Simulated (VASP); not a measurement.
# Co3W (Pm-3m) in VASP: notebook, part 2 of 2

VASP 6.6.1. Earlier steps stand in the parts before.

## Step 4: Single point, r2SCAN, collinear spin, ferrimagnetic start (11.66 Å³/atom)

This run uses another cell than the first one, of 11.66 Å³/atom.

POSCAR

```
Co3W
1.0
    3.5999584840      0.0000000000      0.0000000000
    0.0000000000      3.5999584840      0.0000000000
    0.0000000000      0.0000000000      3.5999584840
Co W
3 1
Direct
    0.5000000000      0.5000000000      0.0000000000
    0.5000000000      0.0000000000      0.5000000000
    0.0000000000      0.5000000000      0.5000000000
    0.0000000000      0.0000000000      0.0000000000
```

INCAR.step1

```
SYSTEM = Co3W
PREC = Accurate ; ENCUT = 660
ISMEAR = 0 ; SIGMA = 0.1
LREAL = .FALSE. ; LASPH = .TRUE.
NELM = 200 ; ISPIN = 2
MAGMOM = -0.53 -0.53 -0.53 0.2 ; LMAXMIX = 4
NBANDS = 32 ; GGA = PE
ALGO = Normal ; EDIFF = 1E-5
LWAVE = .TRUE. ; LCHARG = .FALSE.
GGA_COMPAT = .FALSE.
```

INCAR.step2

```
SYSTEM = Co3W
PREC = Accurate ; ENCUT = 660
EDIFF = 1E-6 ; ISMEAR = 0
SIGMA = 0.1 ; LREAL = .FALSE.
LASPH = .TRUE. ; NELM = 200
ALGO = Normal ; ISIF = 2
LWAVE = .FALSE. ; LCHARG = .FALSE.
ISPIN = 2 ; MAGMOM = -0.53 -0.53 -0.53 0.2
LORBIT = 11 ; LMAXMIX = 4
METAGGA = R2SCAN ; LMIXTAU = .TRUE.
NBANDS = 32 ; ISTART = 1
GGA_COMPAT = .FALSE.
```

KPOINTS

```
Automatic mesh
0
G
  12 12 12
  0 0 0
```

Potentials or basis: VASP PAW PBE potentials, release 64 (Co, W_sv).

On the command line:

```bash
cat potpaw_PBE.64/Co/POTCAR potpaw_PBE.64/W_sv/POTCAR > POTCAR
cp INCAR.step1 INCAR
mpirun -np 1 vasp_std > vasp.out
cp INCAR.step2 INCAR
mpirun -np 1 vasp_std > vasp.out
```

OUTCAR:

```text
SYSTEM = Co3W
   PREC = Accurate
   ENCUT = 660
   EDIFF = 1E-6
   ISMEAR = 0
   LREAL = .FALSE.
   LASPH = .TRUE.
   NELM = 200
   ISIF = 2
   ISPIN = 2
   LORBIT = 11
   METAGGA = R2SCAN
   ISTART = 1

 ion  position               nearest neighbor table
   1  0.500  0.500  0.000-   2 2.55   3 2.55   4 2.55   2 2.55   3 2.55   2 2.55   4 2.55   2 2.55
                             3 2.55   4 2.55   3 2.55   4 2.55
   2  0.500  0.000  0.500-   1 2.55   3 2.55   4 2.55   1 2.55   4 2.55   1 2.55   3 2.55   1 2.55
                             3 2.55   4 2.55   4 2.55   3 2.55
   3  0.000  0.500  0.500-   1 2.55   2 2.55   4 2.55   1 2.55   4 2.55   2 2.55   4 2.55   4 2.55
                             1 2.55   2 2.55   1 2.55   2 2.55
   4  0.000  0.000  0.000-   1 2.55   2 2.55   3 2.55   2 2.55   3 2.55   1 2.55   3 2.55   3 2.55
                             1 2.55   2 2.55   2 2.55   1 2.55

  LATTYP: Found a simple cubic cell.
 ALAT       =     3.5999584840

  Lattice vectors:

 A1 = (   3.5999584840,   0.0000000000,   0.0000000000)
 A2 = (   0.0000000000,   3.5999584840,   0.0000000000)
 A3 = (   0.0000000000,   0.0000000000,   3.5999584840)

Analysis of symmetry for initial positions (statically):
=====================================================================
 Subroutine PRICEL returns:
 Original cell was already a primitive cell.

 Routine SETGRP: Setting up the symmetry group for a
 simple cubic supercell.

 Subroutine GETGRP returns: Found 48 space group operations
 (whereof 48 operations were pure point group operations)
 out of a pool of 48 trial point group operations.

The static configuration has the point symmetry O_h .

Analysis of symmetry for dynamics (positions and initial velocities):
=====================================================================
 Subroutine PRICEL returns:
 Original cell was already a primitive cell.

 Routine SETGRP: Setting up the symmetry group for a
 simple cubic supercell.

 Subroutine GETGRP returns: Found 48 space group operations
 (whereof 48 operations were pure point group operations)
 out of a pool of 48 trial point group operations.

The dynamic configuration has the point symmetry O_h .

Analysis of structural, dynamic, and magnetic symmetry:
=====================================================================
 Subroutine PRICEL returns:
 Original cell was already a primitive cell.

 Routine SETGRP: Setting up the symmetry group for a
 simple cubic supercell.

 Subroutine GETGRP returns: Found 48 space group operations
 (whereof 48 operations were pure point group operations)
 out of a pool of 48 trial point group operations.

The overall configuration has the point symmetry O_h .

 Subroutine INISYM returns: Found 48 space group operations
 (whereof 48 operations are pure point group operations),
 and found     1 'primitive' translations

----------------------------------------------------------------------------------------

                                     Primitive cell

  volume of cell :      46.6544

  direct lattice vectors                    reciprocal lattice vectors
     3.599958484  0.000000000  0.000000000     0.277780981  0.000000000  0.000000000
     0.000000000  3.599958484  0.000000000     0.000000000  0.277780981  0.000000000
     0.000000000  0.000000000  3.599958484     0.000000000  0.000000000  0.277780981

  length of vectors
     3.599958484  3.599958484  3.599958484     0.277780981  0.277780981  0.277780981

  position of ions in fractional coordinates (direct lattice)
     0.500000000  0.500000000  0.000000000
     0.500000000  0.000000000  0.500000000
[... 87 lines left out ...]
   ISIF   =      2    stress and relaxation
   ISYM   =      2    0-nonsym 1-usesym 2-fastsym
   POTIM  = 0.5000    time-step for ionic-motion
   TEBEG  =    0.0;   TEEND  =   0.0 temperature during run
   PSTRESS=    0.0 pullay stress
   NELECT =      41.0000    total number of electrons
   NUPDOWN=      -1.0000    fix difference up-down
   EMIN   =  10.00;   EMAX   =-10.00  energy-range for DOS
   EFERMI =   0.00;   METHOD = LEGACY
   ISMEAR =     0;   SIGMA  =   0.10  broadening in eV -4-tet -1-fermi 0-gaus
   EFERMI_NEDOS =   21; number of points for ismear=-14 and -15
   IALGO  =     38    algorithm
   IMIX   =      4    mixing-type and parameters
     AMIX     =   0.40;   BMIX     =  1.00
     AMIX_MAG =   1.60;   BMIX_MAG =  1.00
  volume/ion in A,a.u.               =      11.66        78.71
  Fermi-wavevector in a.u.,A,eV,Ry     =   1.568094  2.963267 33.455600  2.458917
  Thomas-Fermi vector in A             =   2.670176
   LORBIT       =     11    0 simple, 1 ext, 2 COOP (PROOUT), +10 PAW based schemes
   METAGGA = R2SCAN    functional components
   LHFCALC =     F    Hartree Fock is set to
   AEXX    =    0.0000 exact exchange contribution
   IVDW    =     0    specifies the selected vdW correction
   LEPSILON=     F    determine dielectric tensor
   LRPA    =     F    only Hartree local field effects (RPA)
 spin polarized calculation
 Gauss-broadening in eV      SIGMA  =   0.10
  energy-cutoff  :      660.00
  volume of cell :       46.65
 maximum number of plane-waves:      1856
   NGX = 15   NGY = 15   NGZ = 15

 number of electron      41.0000004 magnetization      -1.0489849

 Free energy of the ion-electron system (eV)
  ---------------------------------------------------
  ext. energy  EPLUGINS =         0.00000000
  ---------------------------------------------------
  free energy    TOTEN  =       -90.45636554 eV

  energy without entropy =      -90.44966686  energy(sigma->0) =      -90.45301620

 E-fermi :  11.1484     XC(G=0): -14.9866

 val. band max:       11.1383303531   @ k =   0.5000   0.2500   0.0000
 cond. band min:      11.1495786502   @ k =   0.5000   0.3333   0.0833
 fundamental gap:      0.0112482971
 Fermi energy:        11.1483560863

 spin component 1

 k-point     1 :       0.0000    0.0000    0.0000
  band No.  band energies     occupation
      1     -65.5717      1.00000
      2     -29.1068      1.00000
      3     -29.1068      1.00000
      4     -29.1068      1.00000
      5       1.0350      1.00000
      6       4.9964      1.00000
[... 829 lines left out ...]
     31      23.7967      0.00000
     32      23.8040      0.00000

 [... further k-points ...]

 spin component 2

 k-point     1 :       0.0000    0.0000    0.0000
  band No.  band energies     occupation
      1     -65.4402      1.00000
      2     -28.9312      1.00000
      3     -28.9312      1.00000
      4     -28.9312      1.00000
      5       1.2990      1.00000
      6       4.9723      1.00000
[... 829 lines left out ...]
     31      23.7273      0.00000
     32      23.7550      0.00000

 [... further k-points ...]

------------------------ aborting loop because EDIFF is reached ----------------------------------------

  FORCE on cell =-STRESS in cart. coord.  units (eV):
  Direction    XX          YY          ZZ          XY          YZ          ZX
  --------------------------------------------------------------------------------------
  -------------------------------------------------------------------------------------
  Total       -2.2244130     -2.2244130     -2.2244130      0.0000000      0.0000000      0.0000000
  in kB      -76.3894774    -76.3894774    -76.3894774      0.0000000      0.0000000      0.0000000
  external PRESSURE =     -76.3894774 kB  Pullay stress =       0.0000000 kB

 VOLUME and BASIS-vectors are now :
 -----------------------------------------------------------------------------
  energy-cutoff  :      660.00
  volume of cell :       46.65
      direct lattice vectors                 reciprocal lattice vectors
     3.599958484  0.000000000  0.000000000     0.277780981  0.000000000  0.000000000
     0.000000000  3.599958484  0.000000000     0.000000000  0.277780981  0.000000000
     0.000000000  0.000000000  3.599958484     0.000000000  0.000000000  0.277780981

 POSITION                                       TOTAL-FORCE (eV/Angst)
 -----------------------------------------------------------------------------------
      1.79998      1.79998      0.00000         0.000000      0.000000      0.000000
      1.79998      0.00000      1.79998         0.000000      0.000000      0.000000
      0.00000      1.79998      1.79998         0.000000      0.000000      0.000000
      0.00000      0.00000      0.00000         0.000000      0.000000      0.000000
 -----------------------------------------------------------------------------------
    total drift:                                0.000000      0.000000     -0.000000

  FREE ENERGIE OF THE ION-ELECTRON SYSTEM (eV)
  ---------------------------------------------------
  free  energy   TOTEN  =       -90.4563655445 eV

  energy  without entropy=      -90.4496668579  energy(sigma->0) =      -90.45301620

 total charge

# of ion       s       p       d       tot
------------------------------------------
    1        0.524   0.607   7.349   8.480
    2        0.524   0.607   7.349   8.480
    3        0.524   0.607   7.349   8.480
    4        2.431   6.332   3.216  11.980
--------------------------------------------------
tot          4.004   8.153  25.263  37.420

 magnetization (x)

# of ion       s       p       d       tot
------------------------------------------
    1        0.007   0.034  -0.524  -0.482
    2        0.007   0.034  -0.524  -0.482
    3        0.007   0.034  -0.524  -0.482
    4        0.008   0.035   0.216   0.259
--------------------------------------------------
tot          0.029   0.138  -1.356  -1.188
```

Wall time 8.6 min (1 thread of Oxide Virtual Turin-like, shared host); peak memory 0.36 GiB.

What came out:

| Quantity | Value |
| --- | --- |
| Free energy | -90.4564 eV |
| Pressure | -7.6 GPa |
| Net moment | -1.05 μB per cell |
| Site moments | Co -0.48; W +0.26 μB |
| Valence electrons inside the program's atomic spheres | Co 8.48; W 11.98 |

Levels at points of the mesh, in eV from the Fermi level:
Spin up:
| k point | band 18 | band 19 | band 20 | band 21 | band 22 | band 23 |
| --- | --- | --- | --- | --- | --- | --- |
| (0.00, 0.00, 0.00) | 0.90 | 0.90 | 0.90 | 1.84 | 1.84 | 2.42 |
| (0.50, 0.00, 0.00) | -0.79 | -0.79 | -0.39 | 0.18 | 0.18 | 0.91 |
| (0.50, 0.50, 0.00) | -1.34 | -1.24 | -0.97 | -0.17 | 0.79 | 0.79 |
| (0.50, 0.50, 0.50) | -0.27 | -0.27 | -0.27 | 0.51 | 0.51 | 0.51 |
Spin down:
```csv
k point,band 18,band 19,band 20,band 21,band 22,band 23,band 24,band 25
"(0.00, 0.00, 0.00)",-0.41,-0.41,-0.41,1.62,1.62,2.65,2.65,2.65
"(0.50, 0.00, 0.00)",-1.50,-1.43,-0.73,-0.41,-0.37,-0.37,0.77,1.25
"(0.50, 0.50, 0.00)",-1.59,-1.59,-1.44,-1.40,0.27,0.27,1.13,1.23
"(0.50, 0.50, 0.50)",-0.55,-0.55,-0.55,-0.04,-0.04,-0.04,1.10,1.10
```

Caveat: the cell stands under tension; the PAW data sets were made with another functional, which shifts forces and pressure a little; spin-orbit coupling is left out, which moves the levels of the heavy elements.

## Step 5: Summary

| cell | gap on the mesh (eV) | pressure (GPa) | moment (μB) |
| --- | --- | --- | --- |
| a = 3.565 Å, 4 atoms | none | 0.5 | 1.01 |
| a = 3.635 Å, 4 atoms | none | -14.5 | 1.09 |
| a = 3.600 Å, 4 atoms | none | -7.6 | 1.05 |

Alike in all rows: task single point; level r2SCAN; potentials or basis VASP PAW PBE potentials, release 64 (Co, W_sv); spin collinear, ferrimagnetic start; k mesh 12 × 12 × 12; cutoff (eV) 660; smearing gaussian 0.1 eV.

Caveats: the PAW data sets were made with another functional, which shifts forces and pressure a little; spin-orbit coupling is left out, which moves the levels of the heavy elements; the cell stands under tension (at least some runs).

Total energies depend on the potentials used, so only differences within one code and one set of settings carry meaning.
